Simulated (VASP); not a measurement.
# FeBiO3: structure and properties in VASP, part 8 of 11

Aim: relax FeBiO3 with LDA + U, compute its properties on that cell and hold them against experiment. The start is a cell from a database of measured crystal structures.

VASP 6.6.1; LDA, DFT+U (Fe d 5 eV), spin-polarised from a ferromagnetic start; plane waves and PAW (Fe, Bi_d, O).

Still holding for the runs below: The magnetic state follows from one typed start and may not be the lowest. Spin-orbit coupling is off here; with elements this heavy it splits and shifts levels by tenths of an eV or more. The valence top and the conduction bottom belong to opposite spins.

So far, gap on the k-mesh (eV): step 2 (full relaxation (LDA + U)) 1.41; step 3 (second relaxation) 1.41; step 4 (single point with fields (LDA + U)) 1.41; step 6 (total and projected DOS (LDA + U)) 1.40. The relaxed cell has a = 5.501, c = 13.543 Å (conventional setting).

### 8. Independent-particle dielectric function (LDA + U)

LOPTICS sums transitions from filled to empty bands. The mesh is finer than in the run before. NBANDS is raised for it.

INCAR reads:

```
SYSTEM = FeBiO3
PREC = Accurate
ENCUT = 520
EDIFF = 1E-06
NELM = 100
ISMEAR = 0
SIGMA = 0.05
LREAL = .FALSE.
ALGO = Normal
GGA = CA
NBANDS = 121
ISPIN = 2
MAGMOM = 4.35 4.35 0.019 0.019 0.186 0.186 0.186 0.186 0.186 0.186
LDAU = .TRUE.
LDAUTYPE = 2
LDAUL = 2 -1 -1
LDAUU = 5 0 0
LDAUJ = 0 0 0
LDAUPRINT = 1
LASPH = .TRUE.
LMAXMIX = 4
LORBIT = 11
LWAVE = .FALSE.
LCHARG = .FALSE.
KPAR = 8
LOPTICS = .TRUE.
NEDOS = 1500
CSHIFT = 0.1
```

POSCAR reads:

```
FeBiO3
1.0
    2.7504224787      1.5879571585      4.5143035215
   -2.7504224787      1.5879571585      4.5143035215
    0.0000000000     -3.1759143169      4.5143035215
Fe Bi O
2 2 6
Direct
    0.2217903325      0.2217903325      0.2217903325
    0.7217903325      0.7217903325      0.7217903325
    0.9953359367      0.9953359367      0.9953359367
    0.4953359367      0.4953359367      0.4953359367
    0.3919363528      0.5364934823      0.9385438958
    0.9385438958      0.3919363528      0.5364934823
    0.5364934823      0.9385438958      0.3919363528
    0.4385438958      0.0364934823      0.8919363528
    0.0364934823      0.8919363528      0.4385438958
    0.8919363528      0.4385438958      0.0364934823
```

KPOINTS reads:

```
Automatic mesh
0
Gamma
8 8 8
0 0 0
```

The projector-augmented-wave data sets are Fe, Bi_d and O (LDA family, release 64).

On the command line:

```console
$ mpirun -np 8 vasp_std
```

The log of the run:

```text
[... set-up lines as in an earlier step ...]
 entering main loop
       N       E                     dE             d eps       ncg     rms          rms(c)
DAV:   1     0.980239107966E+03    0.98024E+03   -0.27941E+04 32508   0.856E+02
DAV:   2     0.931817186228E+02   -0.88706E+03   -0.75635E+03 31644   0.279E+02
DAV:   3    -0.779340557644E+02   -0.17112E+03   -0.15941E+03 34825   0.118E+02
DAV:   4    -0.865198024851E+02   -0.85857E+01   -0.85313E+01 37008   0.275E+01
DAV:   5    -0.866773756323E+02   -0.15757E+00   -0.15748E+00 43976   0.367E+00    0.426E+01
DAV:   6    -0.700298037942E+02    0.16648E+02   -0.12332E+01 46545   0.549E+01    0.671E+01
DAV:   7    -0.697785879307E+02    0.25122E+00   -0.56362E+00 38727   0.141E+01    0.307E+01
DAV:   8    -0.695137219581E+02    0.26487E+00   -0.79470E-01 42992   0.278E+00    0.211E+01
DAV:   9    -0.693915952389E+02    0.12213E+00   -0.20761E-01 41424   0.289E+00    0.935E+00
DAV:  10    -0.693994402822E+02   -0.78450E-02   -0.38634E-02 38168   0.177E+00    0.242E+00
DAV:  11    -0.693941855088E+02    0.52548E-02   -0.61037E-03 44504   0.757E-01    0.148E+00
DAV:  12    -0.693940710066E+02    0.11450E-03   -0.37494E-03 43408   0.261E-01    0.890E-01
DAV:  13    -0.693943225265E+02   -0.25152E-03   -0.14526E-03 38712   0.121E-01    0.452E-01
DAV:  14    -0.693941058161E+02    0.21671E-03   -0.24894E-04 40920   0.194E-01    0.949E-02
DAV:  15    -0.693940941324E+02    0.11684E-04   -0.52711E-05 45774   0.406E-02    0.506E-02
DAV:  16    -0.693940933891E+02    0.74328E-06   -0.12899E-05 41136   0.118E-02    0.444E-02
DAV:  17    -0.693940934839E+02   -0.94795E-07   -0.11937E-06 26260   0.414E-03
   1 F= -.69394093E+02 E0= -.69394093E+02  d E =-.179963E-13  mag=    10.0000
 optical routines
 imaginary and real dielectric function
 recalculating local potential from charge density
 direction            1
 direction            2
 direction            3
```

The job ended after 3.3 min (8 MPI ranks of Intel Xeon 6975P-C (Granite Rapids), shared host; peak memory 19 GiB).

OUTCAR, selected parts (step 8):

```text
   k-points           NKPTS =     65   k-points in BZ     NKDIM =     65   number of bands    NBANDS=    121

   NELECT =      82.0000    total number of electrons

atom =   1  type =  1  l = 2

 onsite density matrix

spin component  1

spin component  2

  0.1593 -0.0437  0.0000 -0.0713  0.0000
 -0.0437  0.2035 -0.0000  0.0000 -0.0713
  0.0000 -0.0000  0.0922  0.0000  0.0000
 -0.0713  0.0000  0.0000  0.2035  0.0437
  0.0000 -0.0713  0.0000  0.0437  0.1593

 occupancies and eigenvectors

  o =  0.0922  v =  0.0000  0.0000  0.0000  0.0000  0.0000 -0.0000 -0.0000  1.0000  0.0000 -0.0000      0.0000  0.0000  0.0000  0.0000  0.0000  0.0000  0.0000  0.0000  0.0000  0.0000
  o =  0.0950  v =  0.0000  0.0000  0.0000  0.0000  0.0000  0.1864  0.5807  0.0000 -0.1872  0.7701      0.0000  0.0000  0.0000  0.0000  0.0000  0.0000  0.0000  0.0000  0.0000  0.0000
  o =  0.0950  v =  0.0000  0.0000  0.0000  0.0000  0.0000  0.7701  0.1872  0.0000  0.5807 -0.1864      0.0000  0.0000  0.0000  0.0000  0.0000  0.0000  0.0000  0.0000  0.0000  0.0000
  o =  0.2679  v =  0.0000  0.0000  0.0000  0.0000  0.0000 -0.5785  0.1777  0.0000  0.7722  0.1938      0.0000  0.0000  0.0000  0.0000  0.0000  0.0000  0.0000  0.0000  0.0000  0.0000
  o =  0.2679  v =  0.0000  0.0000  0.0000  0.0000  0.0000  0.1938 -0.7722  0.0000  0.1777  0.5785      0.0000  0.0000  0.0000  0.0000  0.0000  0.0000  0.0000  0.0000  0.0000  0.0000
  o =  0.9860  v =  0.2453  0.5610 -0.0000 -0.2465  0.7512  0.0000  0.0000  0.0000  0.0000  0.0000      0.0000  0.0000  0.0000  0.0000  0.0000  0.0000  0.0000  0.0000  0.0000  0.0000
  o =  0.9860  v =  0.7512  0.2465 -0.0000  0.5610 -0.2453  0.0000  0.0000  0.0000  0.0000  0.0000      0.0000  0.0000  0.0000  0.0000  0.0000  0.0000  0.0000  0.0000  0.0000  0.0000
  o =  0.9861  v =  0.0000  0.0000  1.0000 -0.0000  0.0000  0.0000  0.0000  0.0000  0.0000  0.0000      0.0000  0.0000  0.0000  0.0000  0.0000  0.0000  0.0000  0.0000  0.0000  0.0000
  o =  1.0791  v = -0.5576  0.2349  0.0000  0.7545  0.2543  0.0000  0.0000  0.0000  0.0000  0.0000      0.0000  0.0000  0.0000  0.0000  0.0000  0.0000  0.0000  0.0000  0.0000  0.0000
  o =  1.0791  v =  0.2543 -0.7545 -0.0000  0.2349  0.5576  0.0000  0.0000  0.0000  0.0000  0.0000      0.0000  0.0000  0.0000  0.0000  0.0000  0.0000  0.0000  0.0000  0.0000  0.0000

atom =   2  type =  1  l = 2

 onsite density matrix

spin component  1

spin component  2

  0.1593  0.0437 -0.0000 -0.0713 -0.0000
  0.0437  0.2035 -0.0000 -0.0000 -0.0713
 -0.0000 -0.0000  0.0922 -0.0000  0.0000
 -0.0713 -0.0000 -0.0000  0.2035 -0.0437
 -0.0000 -0.0713  0.0000 -0.0437  0.1593

 occupancies and eigenvectors

  o =  0.0922  v =  0.0000  0.0000  0.0000  0.0000  0.0000  0.0000 -0.0000  1.0000 -0.0000 -0.0000      0.0000  0.0000  0.0000  0.0000  0.0000  0.0000  0.0000  0.0000  0.0000  0.0000
  o =  0.0950  v =  0.0000  0.0000  0.0000  0.0000  0.0000  0.1856 -0.5805 -0.0000 -0.1878 -0.7703      0.0000  0.0000  0.0000  0.0000  0.0000  0.0000  0.0000  0.0000  0.0000  0.0000
  o =  0.0950  v =  0.0000  0.0000  0.0000  0.0000  0.0000  0.7703 -0.1878 -0.0000  0.5805  0.1856      0.0000  0.0000  0.0000  0.0000  0.0000  0.0000  0.0000  0.0000  0.0000  0.0000
  o =  0.2679  v =  0.0000  0.0000  0.0000  0.0000  0.0000 -0.5784 -0.1774 -0.0000  0.7722 -0.1940      0.0000  0.0000  0.0000  0.0000  0.0000  0.0000  0.0000  0.0000  0.0000  0.0000
  o =  0.2679  v =  0.0000  0.0000  0.0000  0.0000  0.0000  0.1940  0.7722 -0.0000  0.1774 -0.5784      0.0000  0.0000  0.0000  0.0000  0.0000  0.0000  0.0000  0.0000  0.0000  0.0000
  o =  0.9860  v =  0.2453 -0.5611  0.0000 -0.2465 -0.7512  0.0000  0.0000  0.0000  0.0000  0.0000      0.0000  0.0000  0.0000  0.0000  0.0000  0.0000  0.0000  0.0000  0.0000  0.0000
  o =  0.9860  v =  0.7512 -0.2465  0.0000  0.5611  0.2453  0.0000  0.0000  0.0000  0.0000  0.0000      0.0000  0.0000  0.0000  0.0000  0.0000  0.0000  0.0000  0.0000  0.0000  0.0000
  o =  0.9861  v = -0.0000  0.0000  1.0000  0.0000  0.0000  0.0000  0.0000  0.0000  0.0000  0.0000      0.0000  0.0000  0.0000  0.0000  0.0000  0.0000  0.0000  0.0000  0.0000  0.0000
  o =  1.0791  v = -0.5576 -0.2349 -0.0000  0.7545 -0.2542  0.0000  0.0000  0.0000  0.0000  0.0000      0.0000  0.0000  0.0000  0.0000  0.0000  0.0000  0.0000  0.0000  0.0000  0.0000
  o =  1.0791  v =  0.2542  0.7545  0.0000  0.2349 -0.5576  0.0000  0.0000  0.0000  0.0000  0.0000      0.0000  0.0000  0.0000  0.0000  0.0000  0.0000  0.0000  0.0000  0.0000  0.0000

 E-fermi :   6.5934

 spin component 1
 k-point     1 :       0.0000    0.0000    0.0000
  band No.  band energies     occupation
    ...
     42       4.9023      1.00000
     43       5.0571      1.00000
     44       5.2750      1.00000
     45       6.3535      1.00000
     46       6.3535      1.00000
     47      11.5983      0.00000
     48      11.5983      0.00000
     49      12.1133      0.00000
     50      12.1365      0.00000
     51      12.4439      0.00000
    ...

 k-point     2 :       0.1250   -0.0000   -0.0000
  band No.  band energies     occupation
    ...
     42       4.9334      1.00000
     43       5.2384      1.00000
     44       5.4151      1.00000
     45       6.2555      1.00000
     46       6.2721      1.00000
     47      11.2074      0.00000
     48      11.3791      0.00000
     49      12.0615      0.00000
     50      12.1182      0.00000
     51      12.2713      0.00000
    ...

  Total        0.0289586      0.0289586      0.1248908      0.0000000      0.0000000      0.0000000
  in kB        0.3922007      0.3922007      1.6914572      0.0000000      0.0000000      0.0000000
  external PRESSURE =       0.8252862 kB  Pullay stress =       0.0000000 kB

 POSITION                                       TOTAL-FORCE (eV/Angst)
 -----------------------------------------------------------------------------------
      0.00000      0.00000      3.00369         0.000000      0.000000      0.009295
      0.00000      0.00000      9.77514         0.000000      0.000000      0.009295
      0.00000      0.00000     13.47975         0.000000      0.000000      0.003977
      0.00000      0.00000      6.70829         0.000000      0.000000      0.003977
     -0.39759     -1.50643      8.42809        -0.003778     -0.006833     -0.004424
      1.50340      0.40889      8.42809         0.007807      0.000145     -0.004424
     -1.10581      1.09754      8.42809        -0.004029      0.006688     -0.004424
      1.10581     -2.07837      6.17093         0.004029      0.006688     -0.004424
     -2.35283      0.08153      6.17093         0.003778     -0.006833     -0.004424
      1.24702      1.99685      6.17093        -0.007807      0.000145     -0.004424
 -----------------------------------------------------------------------------------
    total drift:                               -0.000000     -0.000001     -0.000254

  FREE ENERGIE OF THE ION-ELECTRON SYSTEM (eV)
  ---------------------------------------------------
  free  energy   TOTEN  =       -69.3940934839 eV

  energy  without entropy=      -69.3940934839  energy(sigma->0) =      -69.39409348

 plasma frequency squared (from intraband transitions) (eV^2)
  --------------------------------------------------------------------------------------
       0.000       0.000       0.000
       0.000       0.000       0.000
       0.000       0.000       0.000

[... 11 parts as in an earlier step ...]

[... 13 further parts left out ...]
```

These are independent-particle spectra without excitons or local fields, and fine structure depends on the mesh and on CSHIFT.

This step gave:

- bands: 121
- irreducible k-points: 65
- Fermi energy: 6.593 eV
- pressure: 0.08253 GPa
- conduction bottom at k: 0.125, 0.125, 0
- least direct gap on the k-mesh, within one spin: 1.946 eV
- gap on the k-mesh: 1.402 eV

The imaginary dielectric function has structure finer than the step of the table below, so its rows give means over 1 eV, whole bins alone (the curve runs from 0 to 25.0 eV). Peaks (eV: height): xx 4.3: 9.09, 5.8: 9.13, 14.7: 3.30; zz 3.6: 8.10, 6.4: 8.88, 13.4: 2.81.

The imaginary dielectric function by photon energy; means over each step:

| photon energy (eV) | xx | zz |
| --- | --- | --- |
| 1 | 0.116 | 0.0879 |
| 2 | 1.82 | 1.20 |
| 3 | 5.60 | 4.06 |
| 4 | 8.64 | 7.49 |
| 5 | 8.38 | 7.00 |
| 6 | 8.63 | 8.12 |
| 7 | 6.04 | 6.85 |
| 8 | 3.40 | 4.13 |
| 9 | 1.97 | 2.09 |
| 10 | 1.43 | 1.71 |
| 11 | 1.52 | 1.79 |
| 12 | 1.98 | 2.09 |
| 13 | 2.32 | 2.53 |
| 14 | 2.96 | 2.63 |
| 15 | 3.16 | 2.66 |
| 16 | 2.46 | 2.41 |
| 17 | 1.74 | 1.88 |
| 18 | 1.36 | 1.37 |
| 19 | 0.999 | 1.01 |
| 20 | 0.782 | 0.783 |
| 21 | 0.632 | 0.690 |
| 22 | 0.558 | 0.574 |
| 23 | 0.501 | 0.522 |
| 24 | 0.501 | 0.555 |

Real dielectric function against photon energy:

```csv
photon energy (eV),xx,zz
0,8.33,7.54
1,8.80,7.90
2,11.5,9.77
3,10.3,10.8
4,7.24,6.94
5,3.85,4.50
6,1.00,3.33
7,-0.858,-0.00791
8,-1.66,-1.81
9,-0.632,-0.594
10,0.620,0.801
11,1.18,1.09
12,1.45,1.26
13,1.78,1.33
14,1.14,0.752
15,0.254,0.565
16,-0.542,-0.295
17,-0.492,-0.395
18,-0.401,-0.434
19,-0.281,-0.273
20,-0.104,-0.0200
21,0.0654,0.109
22,0.231,0.245
23,0.362,0.410
24,0.511,0.539
```

[end of part 8 of 11]

[Lines on the potential files, build, host, timing and source positions are cut from VASP's logs without a mark.]

[Logs are printed without paths, hosts, clocks, repeated set-up lines and the standing remarks that a program may print on its own settings, such as how far it seeks lower states.]

[Hosts, paths, dates, database ids (printed as entryN), source tags and the programs' standing remarks are cut or masked in the printed files.]

[A measured line is paired with the nearest computed mode of its activity, which favours agreement.]

[In band tables of VASP the shares of atoms and orbitals are scaled to a sum of 1 inside the atoms' spheres.]
